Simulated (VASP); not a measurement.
# Ca2Sb (R-3m) in VASP: single point with PBEsol

Aim: the single point of Ca2Sb with PBEsol.

Program: VASP 6.6.1. These are calculated values, not measurements. Logs are shortened: lines on timing, memory, paths and dates and some standing lists are left out, and cuts for length are marked.

### Step 1. The cell of the first run

Symmetry: R-3m, No. 166, trigonal system. Conventional cell: a = 5.163 Å, b = 5.163 Å, c = 12.685 Å, α = 90.00°, β = 90.00°, γ = 120.00°. Ca (site symmetry 3m) has 4 Sb at 3.16 to 3.17 Å and 6 Ca at 3.65 to 3.66 Å within 4.2 Å. Sb (site symmetry -3m) has 8 Ca at 3.16 to 3.17 Å within 4.2 Å.

### Step 2. Single point, PBEsol

Input file INCAR:

```
SYSTEM = Ca2Sb
  PREC = Accurate
  ENCUT = 520
  EDIFF = 1E-7
  ISMEAR = 0
  SIGMA = 0.1
  LREAL = .FALSE.
  LASPH = .TRUE.
  NELM = 100
  ALGO = Fast
  ISIF = 2
  LWAVE = .FALSE.
  LCHARG = .TRUE.
  GGA = PS
  LELF = .TRUE.
  LVHAR = .TRUE.
  NBANDS = 20
```

Input file KPOINTS:

```
regular mesh
0
G
  12 12 12
  0 0 0
```

Input file POSCAR:

```
Ca2Sb
1.0
    2.5817261004      1.4905602590      4.2284232647
   -2.5817261004      1.4905602590      4.2284232647
    0.0000000000     -2.9811205181      4.2284232647
Ca Sb
2 1
Direct
    0.2497815562      0.2497815562      0.2497815562
    0.7502184438      0.7502184438      0.7502184438
    0.0000000000      0.0000000000      0.0000000000
```

Potentials or basis: VASP PAW PBE potentials, release 64 (Ca_sv, Sb).

Command:

```
cat potpaw_PBE.64/Ca_sv/POTCAR potpaw_PBE.64/Sb/POTCAR > POTCAR
mpirun -np 1 vasp_std > vasp.out
```

OUTCAR:

```text
SYSTEM = Ca2Sb
   PREC = Accurate
   ENCUT = 520
   EDIFF = 1E-7
   ISMEAR = 0
   LREAL = .FALSE.
   LASPH = .TRUE.
   NELM = 100
   ISIF = 2
   GGA = PS

 ion  position               nearest neighbor table
   1  0.250  0.250  0.250-   3 3.16   3 3.16   3 3.16   3 3.17
   2  0.750  0.750  0.750-   3 3.16   3 3.16   3 3.16   3 3.17
   3  0.000  0.000  0.000-   2 3.16   2 3.16   1 3.16   1 3.16   2 3.16   1 3.16   2 3.17   1 3.17

  LATTYP: Found a trigonal (rhomboedric) cell.
 ALAT       =     5.1736488911
 COS(alpha) =     0.5019689473

  Lattice vectors:

 A1 = (   2.5817261004,   1.4905602590,   4.2284232647)
 A2 = (  -2.5817261004,   1.4905602590,   4.2284232647)
 A3 = (   0.0000000000,  -2.9811205181,   4.2284232647)

Analysis of symmetry for initial positions (statically):
=====================================================================
 Subroutine PRICEL returns:
 Original cell was already a primitive cell.

 Routine SETGRP: Setting up the symmetry group for a
 trigonal (rhombohedral) supercell.

 Subroutine GETGRP returns: Found 12 space group operations
 (whereof 12 operations were pure point group operations)
 out of a pool of 12 trial point group operations.

The static configuration has the point symmetry D_3d.

Analysis of symmetry for dynamics (positions and initial velocities):
=====================================================================
 Subroutine PRICEL returns:
 Original cell was already a primitive cell.

 Routine SETGRP: Setting up the symmetry group for a
 trigonal (rhombohedral) supercell.

 Subroutine GETGRP returns: Found 12 space group operations
 (whereof 12 operations were pure point group operations)
 out of a pool of 12 trial point group operations.

The dynamic configuration has the point symmetry D_3d.

 Subroutine INISYM returns: Found 12 space group operations
 (whereof 12 operations are pure point group operations),
 and found     1 'primitive' translations

----------------------------------------------------------------------------------------

                                     Primitive cell

  volume of cell :      97.6314

  direct lattice vectors                    reciprocal lattice vectors
     2.581726100  1.490560259  4.228423265     0.193668879  0.111814779  0.078831591
    -2.581726100  1.490560259  4.228423265    -0.193668879  0.111814779  0.078831591
     0.000000000 -2.981120518  4.228423265     0.000000000 -0.223629559  0.078831591

  length of vectors
[... 84 lines left out ...]
   EDIFF  = 0.1E-06   stopping-criterion for ELM
   LREAL  =      F    real-space projection
   EDIFFG = 0.1E-05   stopping-criterion for IOM
   NSW    =      0    number of steps for IOM
   IBRION =     -1    ionic relax: 0-MD 1-quasi-New 2-CG
   NFREE  =      0    steps in history (QN), initial steepest desc. (CG)
   ISIF   =      2    stress and relaxation
   ISYM   =      2    0-nonsym 1-usesym 2-fastsym
   POTIM  = 0.5000    time-step for ionic-motion
   TEBEG  =    0.0;   TEEND  =   0.0 temperature during run
   PSTRESS=    0.0 pullay stress
   NELECT =      25.0000    total number of electrons
   NUPDOWN=      -1.0000    fix difference up-down
   EMIN   =  10.00;   EMAX   =-10.00  energy-range for DOS
   EFERMI =   0.00;   METHOD = LEGACY
   ISMEAR =     0;   SIGMA  =   0.10  broadening in eV -4-tet -1-fermi 0-gaus
   EFERMI_NEDOS =   21; number of points for ismear=-14 and -15
   IALGO  =     68    algorithm
   IMIX   =      4    mixing-type and parameters
     AMIX     =   0.40;   BMIX     =  1.00
     AMIX_MAG =   1.60;   BMIX_MAG =  1.00
  volume/ion in A,a.u.               =      32.54       219.62
  Fermi-wavevector in a.u.,A,eV,Ry     =   1.039581  1.964523 14.704208  1.080729
  Thomas-Fermi vector in A             =   2.174118
   LORBIT       =      0    0 simple, 1 ext, 2 COOP (PROOUT), +10 PAW based schemes
   GGA     = PS    functional components
   LHFCALC =     F    Hartree Fock is set to
   AEXX    =    0.0000 exact exchange contribution
   IVDW    =     0    specifies the selected vdW correction
   LEPSILON=     F    determine dielectric tensor
   LRPA    =     F    only Hartree local field effects (RPA)
 non-spin polarized calculation
 RMM-DIIS sequential band-by-band and
 Gauss-broadening in eV      SIGMA  =   0.10
  energy-cutoff  :      520.00
  volume of cell :       97.63
 maximum number of plane-waves:      2685
   NGX = 19   NGY = 19   NGZ = 19

 number of electron      25.0000004 magnetization

 Free energy of the ion-electron system (eV)
  ---------------------------------------------------
  ext. energy  EPLUGINS =         0.00000000
  ---------------------------------------------------
  free energy    TOTEN  =       -11.28189357 eV

  energy without entropy =      -11.27328547  energy(sigma->0) =      -11.27758952

 E-fermi :   4.4341     XC(G=0):  -8.7600

 val. band max:        4.4055896680   @ k =  -0.4167   0.5000   0.3333
 cond. band min:       4.4362202399   @ k =   0.2500   0.2500  -0.0000
 fundamental gap:      0.0306305719
 Fermi energy:         4.4340517880

 k-point     1 :       0.0000    0.0000    0.0000
  band No.  band energies     occupation
      1     -37.3801      2.00000
      2     -37.3442      2.00000
      3     -18.5371      2.00000
      4     -18.5361      2.00000
      5     -18.5361      2.00000
      6     -18.4190      2.00000
[... 541 lines left out ...]
     19       7.1284      0.00000
     20       7.1440      0.00000

 [... further k-points ...]

------------------------ aborting loop because EDIFF is reached ----------------------------------------

  FORCE on cell =-STRESS in cart. coord.  units (eV):
  Direction    XX          YY          ZZ          XY          YZ          ZX
  --------------------------------------------------------------------------------------
  -------------------------------------------------------------------------------------
  Total        0.1081684      0.1081684      0.0557300     -0.0000000     -0.0000000      0.0000000
  in kB        1.7750946      1.7750946      0.9145563     -0.0000000     -0.0000000      0.0000000
  external PRESSURE =       1.4882485 kB  Pullay stress =       0.0000000 kB

 VOLUME and BASIS-vectors are now :
 -----------------------------------------------------------------------------
  energy-cutoff  :      520.00
  volume of cell :       97.63
      direct lattice vectors                 reciprocal lattice vectors
     2.581726100  1.490560259  4.228423265     0.193668879  0.111814779  0.078831591
    -2.581726100  1.490560259  4.228423265    -0.193668879  0.111814779  0.078831591
     0.000000000 -2.981120518  4.228423265     0.000000000 -0.223629559  0.078831591

 POSITION                                       TOTAL-FORCE (eV/Angst)
 -----------------------------------------------------------------------------------
      0.00000     -0.00000      3.16855         0.000000     -0.000000      0.001479
      0.00000     -0.00000      9.51672         0.000000      0.000000     -0.001479
      0.00000      0.00000      0.00000         0.000000      0.000000      0.000000
 -----------------------------------------------------------------------------------
    total drift:                               -0.000000     -0.000000      0.000000

  FREE ENERGIE OF THE ION-ELECTRON SYSTEM (eV)
  ---------------------------------------------------
  free  energy   TOTEN  =       -11.2818935743 eV

  energy  without entropy=      -11.2732854670  energy(sigma->0) =      -11.27758952
```

OSZICAR:

```text
N       E                     dE             d eps       ncg     rms          rms(c)
DAV:   1     0.203535895865E+03    0.20354E+03   -0.11448E+04  7568   0.108E+03
DAV:   2     0.978861847474E+00   -0.20256E+03   -0.19949E+03  8208   0.323E+02
DAV:   3    -0.108094071109E+02   -0.11788E+02   -0.11677E+02 14060   0.613E+01
[... 26 lines left out ...]
RMM:  30    -0.112818930997E+02   -0.17682E-06   -0.17735E-06  5700   0.230E-03    0.997E-05
RMM:  31    -0.112818932626E+02   -0.16296E-06   -0.17957E-06  4984   0.216E-03    0.107E-04
RMM:  32    -0.112818933807E+02   -0.11808E-06   -0.12665E-06  4896   0.206E-03    0.801E-05
RMM:  33    -0.112818935021E+02   -0.12139E-06   -0.13100E-06  4700   0.199E-03    0.633E-05
RMM:  34    -0.112818935743E+02   -0.72200E-07   -0.89189E-07  4376   0.190E-03
   1 F= -.11281894E+02 E0= -.11277590E+02  d E =-.860811E-02
```

Run time: 16 min. Hardware: 1 thread of Intel Xeon Platinum 8488C (Sapphire Rapids), shared host; peak memory 0.52 GiB.

What came out:

```yaml
Free_energy: -11.2819 eV
Pressure: 0.1 GPa
Band_gap_on_the_k_mesh: zero (an odd number of electrons rules out a gap without spin polarisation)
```

Stress tensor (GPa, compression positive):
```
0.18 0.00 0.00
0.00 0.18 0.00
0.00 0.00 0.09
```

Caveat: the PAW data sets were made with another functional, which shifts forces and pressure a little; spin-orbit coupling is left out, which moves the levels of the heavy elements.

The gap in the log of VASP goes by the Fermi energy; the results here count the filled bands.